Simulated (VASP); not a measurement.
A run of VASP 6.6.1:

INCAR

```
PREC = Accurate ; ENCUT = 520
EDIFF = 1E-7 ; ISMEAR = 0
SIGMA = 0.02 ; LREAL = False
LASPH = True ; NELM = 100
ALGO = Fast ; ISIF = 2
LWAVE = False ; LCHARG = False
GGA = PE ; NBANDS = 20
```

File KPOINTS:

```
Automatic mesh
0
Gamma
  9 9 4
```

POSCAR

```
SnSeS
1.0
    3.7882765170      0.0000000000      0.0000000000
   -1.8941382585      3.2807437002      0.0000000000
    0.0000000000      0.0000000000      6.9096424250
Sn Se S
1 1 1
Direct
    0.3333333333      0.6666666667      0.0072482992
    0.0000000000      0.0000000000      0.7740891138
    0.6666666667      0.3333333333      0.2186635869
```

Potentials or basis: VASP PAW PBE potentials, release 64 (Sn_d, Se, S).

Command:

```console
$ cat potpaw_PBE.64/Sn_d/POTCAR potpaw_PBE.64/Se/POTCAR potpaw_PBE.64/S/POTCAR > POTCAR
$ mpirun -np 1 vasp_std > vasp.out
```

Hardware: 1 thread of AMD EPYC 9R45 96-Core Processor (Zen 5), on a shared host.

Problem. Estimate the wall time of this run.

Solution. It took 58 s on 1 thread of AMD EPYC 9R45 96-Core Processor (Zen 5) (shared host), peak memory 0.22 GiB. Counts: scf iterations 15, k points 43.
